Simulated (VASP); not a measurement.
# Mg (P6_3/mmc) in VASP: a series of runs

Aim: see how the results for Mg move with the level of theory and the settings. Levels: HSE06, PBE0. Tasks: single point.

Program: VASP 6.6.1. These are calculated values, not measurements. Logs are shortened: lines on timing, memory, paths and dates and some standing lists are left out, and cuts for length are marked.

## (1) The cell of the first run

Symmetry: P6_3/mmc, No. 194, hexagonal system. Conventional cell: a = 3.171 Å, b = 3.171 Å, c = 5.166 Å, α = 90.00°, β = 90.00°, γ = 120.00°. Within 4.2 Å of Mg (site symmetry -6m2) lie 12 Mg at 3.17 Å.

## (2) Single point, HSE06

Input file POSCAR:

```
Mg
1.0
    3.1709824542      0.0000000000      0.0000000000
   -1.5854912271      2.7461513603      0.0000000000
    0.0000000000      0.0000000000      5.1663741335
Mg
2
Direct
    0.3333333333      0.6666666667      0.2500000000
    0.6666666667      0.3333333333      0.7500000000
```

Input file INCAR.step1:

```
  ALGO = Normal
  EDIFF = 1E-5
  ENCUT = 520
  GGA = PE
  ISIF = 2
  ISMEAR = -1
  LASPH = True
  LREAL = False
  LUSENCCL = False
  LWAVE = True
  NBANDS = 9
  NELM = 60
  PREC = Accurate
  SIGMA = 0.05
```

Input file INCAR.step2:

```
  ALGO = Normal
  EDIFF = 1E-6
  ENCUT = 520
  GGA = PE
  HFSCREEN = 0.2079
  ISIF = 2
  ISMEAR = -1
  ISTART = 1
  LASPH = True
  LCHARG = True
  LELF = True
  LHFCALC = True
  LREAL = False
  LUSENCCL = False
  LVHAR = True
  LWAVE = False
  NBANDS = 9
  NELM = 60
  PREC = Accurate
  PRECFOCK = Normal
  SIGMA = 0.05
```

Input file KPOINTS:

```
k-points
0
Gamma
  8 8 5
```

Potentials or basis: VASP PAW PBE potentials, release 64 (Mg).

Started as:

```bash
$ cat potpaw_PBE.64/Mg/POTCAR > POTCAR
$ cp INCAR.step1 INCAR
$ mpirun -np 1 vasp_std > vasp.out
$ cp INCAR.step2 INCAR
$ mpirun -np 1 vasp_std > vasp.out
```

OUTCAR:

```text
EDIFF = 1E-6
   ENCUT = 520
   GGA = PE
   HFSCREEN = 0.2079
   ISIF = 2
   ISMEAR = -1
   ISTART = 1
   LASPH = True
   LHFCALC = True
   LREAL = False
   NELM = 60
   PREC = Accurate
   PRECFOCK = Normal

 ion  position               nearest neighbor table
   1  0.333  0.667  0.250-   2 3.17   2 3.17   2 3.17   2 3.17   2 3.17   2 3.17
   2  0.667  0.333  0.750-   1 3.17   1 3.17   1 3.17   1 3.17   1 3.17   1 3.17

  LATTYP: Found a hexagonal cell.
 ALAT       =     3.1709824542
 C/A-ratio  =     1.6292660739

  Lattice vectors:

 A1 = (   3.1709824542,   0.0000000000,   0.0000000000)
 A2 = (  -1.5854912271,   2.7461513603,   0.0000000000)
 A3 = (   0.0000000000,   0.0000000000,   5.1663741335)

Analysis of symmetry for initial positions (statically):
=====================================================================
 Subroutine PRICEL returns:
 Original cell was already a primitive cell.

 Routine SETGRP: Setting up the symmetry group for a
 hexagonal supercell.

 Subroutine GETGRP returns: Found 24 space group operations
 (whereof 12 operations were pure point group operations)
 out of a pool of 24 trial point group operations.

The static configuration has the point symmetry D_3d.
 The point group associated with its full space group is D_6h.

Analysis of symmetry for dynamics (positions and initial velocities):
=====================================================================
 Subroutine PRICEL returns:
 Original cell was already a primitive cell.

 Routine SETGRP: Setting up the symmetry group for a
 hexagonal supercell.

 Subroutine GETGRP returns: Found 24 space group operations
 (whereof 12 operations were pure point group operations)
 out of a pool of 24 trial point group operations.

The dynamic configuration has the point symmetry D_3d.
 The point group associated with its full space group is D_6h.

 Subroutine INISYM returns: Found 24 space group operations
 (whereof 12 operations are pure point group operations),
 and found     1 'primitive' translations

----------------------------------------------------------------------------------------

                                     Primitive cell

  volume of cell :      44.9888

  direct lattice vectors                    reciprocal lattice vectors
     3.170982454  0.000000000  0.000000000     0.315359676  0.182072994 -0.000000000
    -1.585491227  2.746151360  0.000000000     0.000000000  0.364145988  0.000000000
     0.000000000  0.000000000  5.166374133     0.000000000 -0.000000000  0.193559346

  length of vectors
     3.170982454  3.170982454  5.166374133     0.364145988  0.364145988  0.193559346

  position of ions in fractional coordinates (direct lattice)
     0.333333333  0.666666667  0.250000000
     0.666666667  0.333333333  0.750000000

  ion indices of the primitive-cell ions
   primitive index   ion index
                 1           1
                 2           2

----------------------------------------------------------------------------------------

 KPOINTS: k-points

Automatic generation of k-mesh.
 Grid dimensions read from file:
 generate k-points for:    8    8    5

 Generating k-lattice:

  Cartesian coordinates                     Fractional coordinates (reciprocal lattice)
     0.039419960  0.022759124 -0.000000000     0.125000000  0.000000000  0.000000000
     0.000000000  0.045518248  0.000000000     0.000000000  0.125000000  0.000000000
     0.000000000 -0.000000000  0.038711869     0.000000000  0.000000000  0.200000000

  Length of vectors
     0.045518248  0.045518248  0.038711869

  Shift w.r.t. Gamma in fractional coordinates (k-lattice)
     0.000000000  0.000000000  0.000000000

 Subroutine IBZKPT returns following result:
 ===========================================

 Found     30 irreducible k-points:

 Following reciprocal coordinates:
            Coordinates               Weight
  0.000000  0.000000  0.000000      1.000000
  0.125000  0.000000  0.000000      6.000000
  0.250000  0.000000  0.000000      6.000000
  0.375000  0.000000  0.000000      6.000000
  0.500000  0.000000  0.000000      3.000000
  0.125000  0.125000  0.000000      6.000000
[... 16 lines left out ...]
  0.250000  0.000000  0.400000     12.000000
  0.375000  0.000000  0.400000     12.000000
 [... further k-points ...]
   k-points           NKPTS =     30   k-points in BZ     NKDIM =    320   number of bands    NBANDS=      9
   number of dos      NEDOS =    301   number of ions     NIONS =      2
   total plane-waves  NPLWV =  23040
   dimension x,y,z NGX =    24 NGY =   24 NGZ =   40
   dimension x,y,z NGXF=    48 NGYF=   48 NGZF=   80
   ions per type =               2
   NGX,Y,Z   is equivalent  to a cutoff of  12.58, 12.58, 12.87 a.u.
   NGXF,Y,Z  is equivalent  to a cutoff of  25.17, 25.17, 25.74 a.u.
 SYSTEM =  unknown system
   PREC   = accura    normal or accurate (medium, high low for compatibility)
   ISTART =      1    job   : 0-new  1-cont  2-samecut
   ICHARG =      0    charge: 1-file 2-atom 10-const
   ISPIN  =      1    spin polarized calculation?
   LNONCOLLINEAR =      F non collinear calculations
   LSORBIT =      F    spin-orbit coupling
   LASPH  =      T    aspherical Exc in radial PAW
   ENCUT  =  520.0 eV  38.22 Ry    6.18 a.u.   5.90  5.90  9.61*2*pi/ulx,y,z
   NELM   =     60;   NELMIN=  2; NELMDL=  0     # of ELM steps
   EDIFF  = 0.1E-05   stopping-criterion for ELM
   LREAL  =      F    real-space projection
   EDIFFG = 0.1E-04   stopping-criterion for IOM
   NSW    =      0    number of steps for IOM
   IBRION =     -1    ionic relax: 0-MD 1-quasi-New 2-CG
   NFREE  =      0    steps in history (QN), initial steepest desc. (CG)
   ISIF   =      2    stress and relaxation
   ISYM   =      3    0-nonsym 1-usesym 2-fastsym
   POTIM  = 0.5000    time-step for ionic-motion
   TEBEG  =    0.0;   TEEND  =   0.0 temperature during run
   PSTRESS=    0.0 pullay stress
   NELECT =       4.0000    total number of electrons
   NUPDOWN=      -1.0000    fix difference up-down
   EMIN   =  10.00;   EMAX   =-10.00  energy-range for DOS
   EFERMI =   0.00;   METHOD = LEGACY
   ISMEAR =    -1;   SIGMA  =   0.05  broadening in eV -4-tet -1-fermi 0-gaus
   EFERMI_NEDOS =   21; number of points for ismear=-14 and -15
   IALGO  =     38    algorithm
   IMIX   =      1    mixing-type and parameters
     AMIX     =   0.40;   BMIX     =  1.00
     AMIX_MAG =   1.60;   BMIX_MAG =  1.00
  volume/ion in A,a.u.               =      22.49       151.80
  Fermi-wavevector in a.u.,A,eV,Ry     =   0.730679  1.380784  7.264044  0.533892
  Thomas-Fermi vector in A             =   1.822709
   LORBIT       =      0    0 simple, 1 ext, 2 COOP (PROOUT), +10 PAW based schemes
   GGA     = PE    functional components
   LHFCALC =     T    Hartree Fock is set to
   PRECFOCK=normal    Normal, Fast or Accurate (Low or Medium for compatibility)
   ENCUT4O =  -1.0   cutoff for four orbital integrals eV
   NKREDX  =     1    reduce k-point grid by
   NKREDY  =     1    reduce k-point grid by
   NKREDZ  =     1    reduce k-point grid by
   AEXX    =    0.2500 exact exchange contribution
   HFSCREEN=    0.2079 screening length (either q_TF or 0.3 A-1)
   HFSCREENC=   0.2079 screening length for correlation (either q_TF or 0.3 A-1)
   ENCUTFOCK=  -1.0 apply spherical cutoff to Coloumb kernel
   IVDW    =     0    specifies the selected vdW correction
   LEPSILON=     F    determine dielectric tensor
   LRPA    =     F    only Hartree local field effects (RPA)
 non-spin polarized calculation
  energy-cutoff  :      520.00
  volume of cell :       44.99
 maximum number of plane-waves:      1224
 NGX is ok and might be reduce to    24
  NGX = 18; NGY = 18; NGZ = 30

 number of electron       4.0000000 magnetization

 Free energy of the ion-electron system (eV)
  ---------------------------------------------------
  ext. energy  EPLUGINS =         0.00000000
  ---------------------------------------------------
  free energy    TOTEN  =        -3.08593321 eV

  energy without entropy =       -3.08096447  energy(sigma->0) =       -3.08344884

 E-fermi :   2.7454     XC(G=0):  -7.1345

 val. band max:        2.7262228464   @ k =   0.5000   0.0000   0.4000
 cond. band min:       3.0418136460   @ k =   0.3750   0.0000   0.0000
 fundamental gap:      0.3155907996
 Fermi energy:         2.7453583358

 k-point     1 :       0.0000    0.0000    0.0000
  band No.  band energies     occupation
      1      -5.3898      2.00000
      2       0.7278      2.00000
      3       1.3102      2.00000
      4      14.6293      0.00000
      5      14.6293      0.00000
      6      14.8283      0.00000
      7      14.8283      0.00000
      8      15.4733      0.00000
      9      17.2447      0.00000

 k-point     2 :       0.1250    0.0000    0.0000
  band No.  band energies     occupation
      1      -5.0318      2.00000
      2       1.0624      2.00000
      3       1.6546      2.00000
      4      10.9183      0.00000
      5      12.8527      0.00000
      6      13.5844      0.00000
      7      15.8135      0.00000
      8      16.2333      0.00000
      9      16.8946      0.00000

 k-point     3 :       0.2500    0.0000    0.0000
  band No.  band energies     occupation
      1      -3.9601      2.00000
      2       2.0620      2.00000
      3       2.6390      1.78704
      4       7.0729      0.00000
      5      11.5002      0.00000
      6      11.5257      0.00000
      7      12.0503      0.00000
      8      13.9418      0.00000
      9      16.1063      0.00000
[... 229 lines left out ...]
 k-point    23 :       0.2500    0.0000    0.4000
  band No.  band energies     occupation
      1      -2.9277      2.00000
      2      -1.6462      2.00000
      3       7.3805      0.00000
      4       8.3008      0.00000
      5       8.9388      0.00000
      6      11.1137      0.00000
      7      12.2864      0.00000
      8      13.2671      0.00000
      9      13.8045      0.00000

 k-point    24 :       0.3750    0.0000    0.4000
  band No.  band energies     occupation
      1      -1.1633      2.00000
      2       0.0881      2.00000
      3       4.3530      0.00000
      4       5.4957      0.00000
      5       9.4117      0.00000
      6      11.4738      0.00000
      7      11.7228      0.00000
      8      12.4570      0.00000
      9      13.1436      0.00000

 [... further k-points ...]

------------------------ aborting loop because EDIFF is reached ----------------------------------------

  FORCE on cell =-STRESS in cart. coord.  units (eV):
  Direction    XX          YY          ZZ          XY          YZ          ZX
  --------------------------------------------------------------------------------------
  -------------------------------------------------------------------------------------
  Total        0.1258909      0.1258909      0.1883136      0.0000000      0.0000000     -0.0000000
  in kB        4.4833322      4.4833322      6.7063776      0.0000000      0.0000000     -0.0000000
  external PRESSURE =       5.2243473 kB  Pullay stress =       0.0000000 kB

 VOLUME and BASIS-vectors are now :
 -----------------------------------------------------------------------------
  energy-cutoff  :      520.00
  volume of cell :       44.99
      direct lattice vectors                 reciprocal lattice vectors
     3.170982454  0.000000000  0.000000000     0.315359676  0.182072994 -0.000000000
    -1.585491227  2.746151360  0.000000000     0.000000000  0.364145988  0.000000000
     0.000000000  0.000000000  5.166374133     0.000000000 -0.000000000  0.193559346

 POSITION                                       TOTAL-FORCE (eV/Angst)
 -----------------------------------------------------------------------------------
     -0.00000      1.83077      1.29159         0.000000     -0.000000      0.000000
      1.58549      0.91538      3.87478        -0.000000      0.000000     -0.000000
 -----------------------------------------------------------------------------------
    total drift:                               -0.000005      0.000003     -0.000000

  FREE ENERGIE OF THE ION-ELECTRON SYSTEM (eV)
  ---------------------------------------------------
  free  energy   TOTEN  =        -3.0859332120 eV

  energy  without entropy=       -3.0809644676  energy(sigma->0) =       -3.08344884
```

It took 36 min on 1 × NVIDIA H100 80GB with 1 thread of AMD EPYC 7R13 (Zen 3), shared host; peak memory 1.3 GiB.

Results:

* Free energy: -3.0859 eV
* Pressure: 0.5 GPa
* Band gap on the k mesh: zero (bands 2 and 3 overlap by 2.54 eV)

Caveat: the PAW data sets were made with another functional, which shifts forces and pressure a little.

## (3) Single point, PBE0

POSCAR is that of step 2.

Input file INCAR.step1:

```
SYSTEM = Mg
ALGO = Normal
EDIFF = 1E-5
ENCUT = 520
GGA = PE
ISIF = 2
ISMEAR = -1
LASPH = .True.
LCHARG = .False.
LREAL = .False.
LUSENCCL = .False.
LWAVE = .True.
NBANDS = 9
NELM = 100
PREC = Accurate
SIGMA = 0.05
```

Input file INCAR.step2:

```
SYSTEM = Mg
AEXX = 0.25
ALGO = Normal
EDIFF = 1E-6
ENCUT = 520
GGA = PE
ISIF = 2
ISMEAR = -1
ISTART = 1
LASPH = .True.
LCHARG = .False.
LHFCALC = .True.
LREAL = .False.
LUSENCCL = .False.
LWAVE = .False.
NBANDS = 9
NELM = 100
PREC = Accurate
PRECFOCK = Normal
SIGMA = 0.05
```

Input file KPOINTS:

```
k-points
0
Gamma
  8 8 5
  0 0 0
```

Potentials or basis: VASP PAW PBE potentials, release 64 (Mg).

Started as:

```bash
$ cat potpaw_PBE.64/Mg/POTCAR > POTCAR
$ cp INCAR.step1 INCAR
$ mpirun -np 1 vasp_std > vasp.out
$ cp INCAR.step2 INCAR
$ mpirun -np 1 vasp_std > vasp.out
```

It took 36 min on 1 × NVIDIA H100 80GB with 1 thread of AMD EPYC 7R13 (Zen 3), shared host; peak memory 1.3 GiB.

Results (log left out):

```
Free energy            : -3.1064 eV
Pressure               : 0.3 GPa
Band gap on the k mesh : zero (bands 2 and 3 overlap by 3.08 eV)
```

Stress tensor (GPa, compression positive):
```
0.07 0.00 0.00
0.00 0.07 0.00
0.00 0.00 0.81
```

Levels at points of the mesh, in eV from the Fermi level:
```tsv
k point	band 1	band 2	band 3	band 4	band 5	band 6	band 7
(0.00, 0.00, 0.00)	-8.49	-2.26	-1.64	12.37	12.37	12.57	12.57
(0.50, 0.00, 0.00)	-2.79	-2.73	3.49	3.81	4.18	4.63	8.15
```

Caveat: the PAW data sets were made with another functional, which shifts forces and pressure a little.

The gap in the log of VASP goes by the Fermi energy; the results here count the filled bands.